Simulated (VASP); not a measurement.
# P on the B site in a supercell of LaB6

Aim: the formation energy and local structure of P on the B site in LaB6. The start is a cell from a database of measured crystal structures.

Main program and level: VASP 6.6.1; r2SCAN; plane waves and PAW (La, B), in the first sound run; inputs show where later runs differ.

## (1) The host crystal

Symmetry: Pm-3m, No. 221, cubic system. The conventional cell has a = 4.157 Å, b = 4.157 Å, c = 4.157 Å, α = 90.00°, β = 90.00°, γ = 90.00°. La has 24 B at 3.05 Å nearest. Nearest to B lie 6 B at 1.64 to 2.51 Å and 4 La at 3.05 Å. Farther neighbours are not listed.

As a file:

```
La B
1.0
     4.15700    0.00000    0.00000
     0.00000    4.15700    0.00000
     0.00000    0.00000    4.15700
La B
1 6
Direct
  0.00000 0.00000 0.00000
  0.50000 0.50000 0.80250
  0.50000 0.50000 0.19750
  0.50000 0.80250 0.50000
  0.80250 0.50000 0.50000
  0.50000 0.19750 0.50000
  0.19750 0.50000 0.50000
```

## (2) The host at zero pressure

The later steps need the crystal at this functional's own lattice; a raised cutoff keeps the stress reliable while the cell changes.

Contents of INCAR:

```
SYSTEM = LaB6
PREC = Accurate
ENCUT = 420
EDIFF = 1E-06
NELM = 120
ISMEAR = 0
SIGMA = 0.05
LREAL = .FALSE.
ALGO = Normal
METAGGA = R2SCAN
LASPH = .TRUE.
NBANDS = 21
LORBIT = 11
LWAVE = .FALSE.
LCHARG = .FALSE.
KPAR = 4
IBRION = 2
NSW = 40
ISIF = 3
EDIFFG = -0.02
POTIM = 0.4
```

Contents of POSCAR:

```
LaB6
1.0
    4.1570000000      0.0000000000      0.0000000000
    0.0000000000      4.1570000000      0.0000000000
    0.0000000000      0.0000000000      4.1570000000
La B
1 6
Direct
    0.0000000000      0.0000000000      0.0000000000
    0.5000000000      0.5000000000      0.8025000000
    0.5000000000      0.5000000000      0.1975000000
    0.5000000000      0.8025000000      0.5000000000
    0.8025000000      0.5000000000      0.5000000000
    0.5000000000      0.1975000000      0.5000000000
    0.1975000000      0.5000000000      0.5000000000
```

Contents of KPOINTS:

```
Automatic mesh
0
Gamma
5 5 5
0 0 0
```

PAW data sets: La and B (PBE family, release 64).

Run with:

```sh
$ mpirun -np 4 vasp_std
```

Log:

```text
[banner, memory and clock lines left out]
running    4 mpi-ranks, on    1 nodes
 distrk:  each k-point on    1 cores,    4 groups
 distr:  one band on    1 cores,    1 groups

 POSCAR found type information on POSCAR LaB
 POSCAR found :  2 types and       7 ions
|                                                                             |
|               ----> ADVICE to this user running VASP <----                  |
|                                                                             |
|     You enforced a specific xc type in the INCAR file but a different       |
|     [... a line on the potential file left out ...]
|     I HOPE YOU KNOW WHAT YOU ARE DOING!                                     |
|                                                                             |

 LDA part: xc-table for (None), standard interpolation
 POSCAR, INCAR and KPOINTS ok, starting setup
 FFT: planning ... GRIDC
 FFT: planning ... GRID_SOFT
 FFT: planning ... GRID
 WAVECAR not read
 entering main loop
       N       E                     dE             d eps       ncg     rms          rms(c)
DAV:   1     0.175072652449E+03    0.17507E+03   -0.10299E+04   444   0.150E+03
DAV:   2    -0.626252417519E+02   -0.23770E+03   -0.22100E+03   532   0.290E+02
DAV:   3    -0.866689176272E+02   -0.24044E+02   -0.22294E+02   658   0.133E+02
DAV:   4    -0.875569421905E+02   -0.88802E+00   -0.87697E+00   758   0.194E+01
DAV:   5    -0.875970587833E+02   -0.40117E-01   -0.40047E-01   614   0.338E+00    0.914E+00
DAV:   6    -0.783883885532E+02    0.92087E+01   -0.77220E+00   638   0.182E+01    0.508E+00
DAV:   7    -0.781780079528E+02    0.21038E+00   -0.50805E+00   715   0.132E+01    0.179E+00
DAV:   8    -0.782664800531E+02   -0.88472E-01   -0.19902E+00   763   0.129E+01    0.144E+00
DAV:   9    -0.781843814460E+02    0.82099E-01   -0.19120E-01   731   0.334E+00    0.723E-01
DAV:  10    -0.781605087865E+02    0.23873E-01   -0.20843E-01   686   0.351E+00    0.177E-01
DAV:  11    -0.781623533478E+02   -0.18446E-02   -0.10594E-02   707   0.723E-01    0.132E-01
DAV:  12    -0.781619187149E+02    0.43463E-03   -0.10662E-03   718   0.315E-01    0.649E-02
DAV:  13    -0.781617752258E+02    0.14349E-03   -0.13347E-03   715   0.270E-01    0.147E-02
DAV:  14    -0.781617869034E+02   -0.11678E-04   -0.71439E-05   734   0.610E-02    0.140E-02
DAV:  15    -0.781617957506E+02   -0.88471E-05   -0.47014E-05   611   0.374E-02    0.939E-03
DAV:  16    -0.781617979499E+02   -0.21994E-05   -0.27279E-05   752   0.362E-02    0.437E-03
DAV:  17    -0.781617985662E+02   -0.61627E-06   -0.21228E-06   583   0.789E-03
   1 F= -.78161799E+02 E0= -.78158497E+02  d E =-.781618E+02
 curvature:   0.00 expect dE= 0.000E+00 dE for cont linesearch  0.000E+00
 trial: gam= 0.00000 g(F)=  0.974E-01 g(S)=  0.283E-02 ort = 0.000E+00 (trialstep = 0.100E+01)
 search vector abs. value=  0.100E+00
 bond charge predicted
       N       E                     dE             d eps       ncg     rms          rms(c)
DAV:   1    -0.781492160855E+02    0.12582E-01   -0.59229E+00   480   0.137E+01    0.882E-01
DAV:   2    -0.781497356771E+02   -0.51959E-03   -0.26302E-01   699   0.438E+00    0.502E-01
DAV:   3    -0.781417291313E+02    0.80065E-02   -0.86847E-02   672   0.181E+00    0.141E-01
DAV:   4    -0.781405052310E+02    0.12239E-02   -0.19016E-02   705   0.112E+00    0.103E-01
DAV:   5    -0.781403292995E+02    0.17593E-03   -0.10182E-03   688   0.237E-01    0.187E-02
DAV:   6    -0.781403421172E+02   -0.12818E-04   -0.10848E-04   729   0.762E-02    0.838E-03
DAV:   7    -0.781403426595E+02   -0.54235E-06   -0.12945E-05   670   0.239E-02    0.361E-03
DAV:   8    -0.781403446146E+02   -0.19551E-05   -0.14721E-06   547   0.111E-02    0.866E-04
DAV:   9    -0.781403448672E+02   -0.25264E-06   -0.30864E-07   300   0.600E-03
   2 F= -.78140345E+02 E0= -.78139068E+02  d E =0.214537E-01
 trial-energy change:    0.021454  1 .order    0.022695   -0.100207    0.145596
 step:   0.4150(harm=  0.4077)  dis= 0.01039  next Energy=   -78.182682 (dE=-0.209E-01)
 bond charge predicted
       N       E                     dE             d eps       ncg     rms          rms(c)
DAV:   1    -0.781850916702E+02   -0.44747E-01   -0.20322E+00   470   0.802E+00    0.511E-01
DAV:   2    -0.781858289700E+02   -0.73730E-03   -0.91731E-02   694   0.255E+00    0.294E-01
DAV:   3    -0.781829280096E+02    0.29010E-02   -0.26224E-02   664   0.952E-01    0.706E-02
DAV:   4    -0.781826572146E+02    0.27080E-03   -0.50243E-03   689   0.524E-01    0.586E-02
DAV:   5    -0.781825984000E+02    0.58815E-04   -0.37430E-04   664   0.137E-01    0.797E-03
DAV:   6    -0.781826002008E+02   -0.18008E-05   -0.30423E-05   726   0.406E-02    0.460E-03
DAV:   7    -0.781825993820E+02    0.81881E-06   -0.43233E-06   621   0.135E-02
   3 F= -.78182599E+02 E0= -.78179958E+02  d E =-.208008E-01
 curvature:  -0.20 expect dE=-0.307E-07 dE for cont linesearch -0.306E-07
 trial: gam=-0.00122 g(F)=  0.143E-06 g(S)=  0.785E-08 ort = 0.123E-03 (trialstep = 0.883E+00)
 search vector abs. value=  0.666E-09
 reached required accuracy - stopping structural energy minimisation
```

Wall time 29 s (4 MPI ranks of Intel Xeon 6975P-C (Granite Rapids), shared host); peak memory 0.65 GiB.

The logs omit lines about the potential files and the build; timing stands in the text.

OUTCAR, selected parts (step 2):

```text
ion  position               nearest neighbor table
   1  0.000  0.000  0.000-
   2  0.500  0.500  0.803-   3 1.64   4 1.78   5 1.78   6 1.78   7 1.78
   3  0.500  0.500  0.197-   2 1.64   4 1.78   5 1.78   6 1.78   7 1.78
   4  0.500  0.803  0.500-   6 1.64   3 1.78   5 1.78   2 1.78   7 1.78
   5  0.803  0.500  0.500-   7 1.64   3 1.78   4 1.78   6 1.78   2 1.78
   6  0.500  0.197  0.500-   4 1.64   3 1.78   2 1.78   5 1.78   7 1.78
   7  0.197  0.500  0.500-   5 1.64   3 1.78   4 1.78   2 1.78   6 1.78

  LATTYP: Found a simple cubic cell.
 ALAT       =     4.1570000000

 Subroutine GETGRP returns: Found 48 space group operations
 (whereof 48 operations were pure point group operations)

The static configuration has the point symmetry O_h .

 Found     10 irreducible k-points:

   k-points           NKPTS =     10   k-points in BZ     NKDIM =     10   number of bands    NBANDS=     21

   dimension x,y,z NGX =    28 NGY =   28 NGZ =   28
   dimension x,y,z NGXF=    56 NGYF=   56 NGZF=   56

   ENCUT  =  420.0 eV  30.87 Ry    5.56 a.u.   6.95  6.95  6.95*2*pi/ulx,y,z

   NELECT =      29.0000    total number of electrons

 k-points in reciprocal lattice and weights: Automatic mesh
   0.00000000  0.00000000  0.00000000       0.008
   0.20000000  0.00000000  0.00000000       0.048
   0.40000000  0.00000000  0.00000000       0.048
   0.20000000  0.20000000  0.00000000       0.096
   0.40000000  0.20000000  0.00000000       0.192
   0.40000000  0.40000000  0.00000000       0.096
   0.20000000  0.20000000  0.20000000       0.064
   0.40000000  0.20000000  0.20000000       0.192
   0.40000000  0.40000000  0.20000000       0.192
   0.40000000  0.40000000  0.40000000       0.064

 average (electrostatic) potential at core
       1-101.5359       2 -25.2110       3 -25.2110       4 -25.2110       5 -25.2110
       6 -25.2110       7 -25.2110

 E-fermi :   8.6816

 k-point     1 :       0.0000    0.0000    0.0000
  band No.  band energies     occupation
    ...
     10       1.2382      2.00000
     11       1.2382      2.00000
     12       6.7507      2.00000
     13       6.7507      2.00000
     14       6.7507      2.00000
     15       9.0169      0.00000
     16       9.0169      0.00000
     17       9.0169      0.00000
     18      10.3894      0.00000
     19      10.3894      0.00000
    ...

 k-point     2 :       0.2000    0.0000    0.0000
  band No.  band energies     occupation
    ...
     11       3.0816      2.00000
     12       5.8824      2.00000
     13       5.8824      2.00000
     14       6.8771      2.00000
     15       7.6537      2.00000
     16       9.9657      0.00000
     17       9.9657      0.00000
     18      10.5249      0.00000
     19      10.9124      0.00000
     20      10.9758      0.00000
    ...

 k-point     3 :       0.4000    0.0000    0.0000
  band No.  band energies     occupation
    ...
     11       5.0009      2.00000
     12       5.1209      2.00000
     13       5.1209      2.00000
     14       6.4025      2.00000
     15       7.1096      2.00000
     16      10.4118      0.00000
     17      10.4118      0.00000
     18      10.4994      0.00000
     19      11.0178      0.00000
     20      11.0178      0.00000
    ...

  Total       -0.0006889     -0.0006889     -0.0006889      0.0000000     -0.0000000      0.0000000
  in kB       -0.0154084     -0.0154084     -0.0154084      0.0000000     -0.0000000      0.0000000
  external PRESSURE =      -0.0154084 kB  Pullay stress =       0.0000000 kB

  energy-cutoff  :      420.00
  volume of cell :       71.63
      direct lattice vectors                 reciprocal lattice vectors
     4.153063199  0.000000000  0.000000000     0.240786126 -0.000000000 -0.000000000
     0.000000000  4.153063199 -0.000000000    -0.000000000  0.240786126 -0.000000000
     0.000000000  0.000000000  4.153063199    -0.000000000  0.000000000  0.240786126

 POSITION                                       TOTAL-FORCE (eV/Angst)
 -----------------------------------------------------------------------------------
      0.00000      0.00000      0.00000        -0.000000     -0.000000     -0.000000
      2.07653      2.07653      3.32249        -0.000000     -0.000000     -0.000785
      2.07653      2.07653      0.83057         0.000000      0.000000      0.000785
      2.07653      3.32249      2.07653        -0.000000     -0.000785      0.000000
      3.32249      2.07653      2.07653        -0.000785     -0.000000     -0.000000
      2.07653      0.83057      2.07653         0.000000      0.000785     -0.000000
      0.83057      2.07653      2.07653         0.000785      0.000000      0.000000
 -----------------------------------------------------------------------------------
    total drift:                               -0.000000     -0.000000     -0.000000

  FREE ENERGIE OF THE ION-ELECTRON SYSTEM (eV)
  ---------------------------------------------------
  free  energy   TOTEN  =       -78.1825993820 eV

  energy  without entropy=      -78.1773163397  energy(sigma->0) =      -78.17995786

 reached required accuracy - stopping structural energy minimisation

 total charge
# of ion       s       p       d       f       tot
--------------------------------------------------
    1        1.969   5.690   0.618   0.208   8.485
    2        0.709   1.362   0.000   0.000   2.070
    3        0.709   1.362   0.000   0.000   2.070
    4        0.709   1.362   0.000   0.000   2.070
    5        0.709   1.362   0.000   0.000   2.070
    6        0.709   1.362   0.000   0.000   2.070
    7        0.709   1.362   0.000   0.000   2.070
--------------------------------------------------
tot          6.220  13.860   0.618   0.208  20.907

[... 3 further parts left out ...]
```

CONTCAR:

```
LaB6
   1.00000000000000
     4.1530631985780664    0.0000000000000000    0.0000000000000000
     0.0000000000000000    4.1530631985780664   -0.0000000000000000
     0.0000000000000000    0.0000000000000000    4.1530631985780664
  La              B
     1     6
Direct
     0.0000000000000000    0.0000000000000000    0.0000000000000000
     0.5000000000000000    0.5000000000000000    0.8000094315171656
     0.5000000000000000    0.5000000000000000    0.1999905684828344
     0.5000000000000000    0.8000094315171656    0.5000000000000000
     0.8000094315171656    0.5000000000000000    0.5000000000000000
     0.5000000000000000    0.1999905684828344    0.5000000000000000
     0.1999905684828344    0.5000000000000000    0.5000000000000000
```

This run has no spin polarisation. Its electron count is odd, so without a moment it is a metal by construction. The k-mesh is coarse for a metal. The PAW data sets were made with PBE, which is usual practice but a small mismatch for other functionals. The run keeps the 48 symmetry operations of its start, so it cannot find a distortion of lower symmetry.

The steps of the relaxation:

| step | energy less that of the first step (eV) | largest force (eV/Å) | pressure (GPa) | volume (Å³) |
| --- | --- | --- | --- | --- |
| 1 | 0.0000 | 0.6485 | -0.92 | 71.84 |
| 2 | 0.0215 | 0.9356 | 1.68 | 71.35 |
| 3 | -0.0208 | 0.0008 | 0.00 | 71.63 |

| conventional cell, symmetrised | before | after | change |
| --- | --- | --- | --- |
| a (Å) | 4.157 | 4.153 | -0.1 % |
| b (Å) | 4.157 | 4.153 | -0.1 % |
| c (Å) | 4.157 | 4.153 | -0.1 % |
| volume (Å³/atom) | 10.26 | 10.23 | -0.3 % |

The atoms that moved most (Å, as changes of fractional coordinates times the final cell):

| atom | dx | dy | dz | length |
| --- | --- | --- | --- | --- |
| B3 | 0.000 | 0.000 | 0.010 | 0.010 |
| B6 | 0.000 | 0.010 | 0.000 | 0.010 |
| B7 | 0.010 | 0.000 | 0.000 | 0.010 |
| B2 | 0.000 | 0.000 | -0.010 | 0.010 |
| B5 | -0.010 | 0.000 | 0.000 | 0.010 |
| B4 | 0.000 | -0.010 | 0.000 | 0.010 |

Final coordinates:

```
La B
1.0
     4.15306    0.00000    0.00000
     0.00000    4.15306    0.00000
     0.00000    0.00000    4.15306
La B
1 6
Direct
  0.00000 0.00000 0.00000
  0.50000 0.50000 0.80001
  0.50000 0.50000 0.19999
  0.50000 0.80001 0.50000
  0.80001 0.50000 0.50000
  0.50000 0.19999 0.50000
  0.19999 0.50000 0.50000
```

Numbers from this step:

```yaml
electronic_cycles: 33
electrons: 29
free_energy_toten: -78.1826 eV
energy_at_zero_smearing: -78.1800 eV
fermi_energy: 8.682 eV
metallic: yes
```

The run ended after 3 ionic steps, 0.021 eV below its first step, once forces and stress met EDIFFG = -0.02.

(Part 1 of 4 ends here.)

[Lines on the potential files, build, host, timing and source positions are cut from VASP's logs without a mark.]

[Logs are printed without paths, hosts, clocks, repeated set-up lines and the standing remarks that a program may print on its own settings, such as how far it seeks lower states.]

[Hosts, paths, dates, database ids (printed as entryN), source tags and the programs' standing remarks are cut or masked in the printed files.]

[Runs that stopped without an error message from VASP are left out.]

[In band tables of VASP the shares of atoms and orbitals are scaled to a sum of 1 inside the atoms' spheres.]
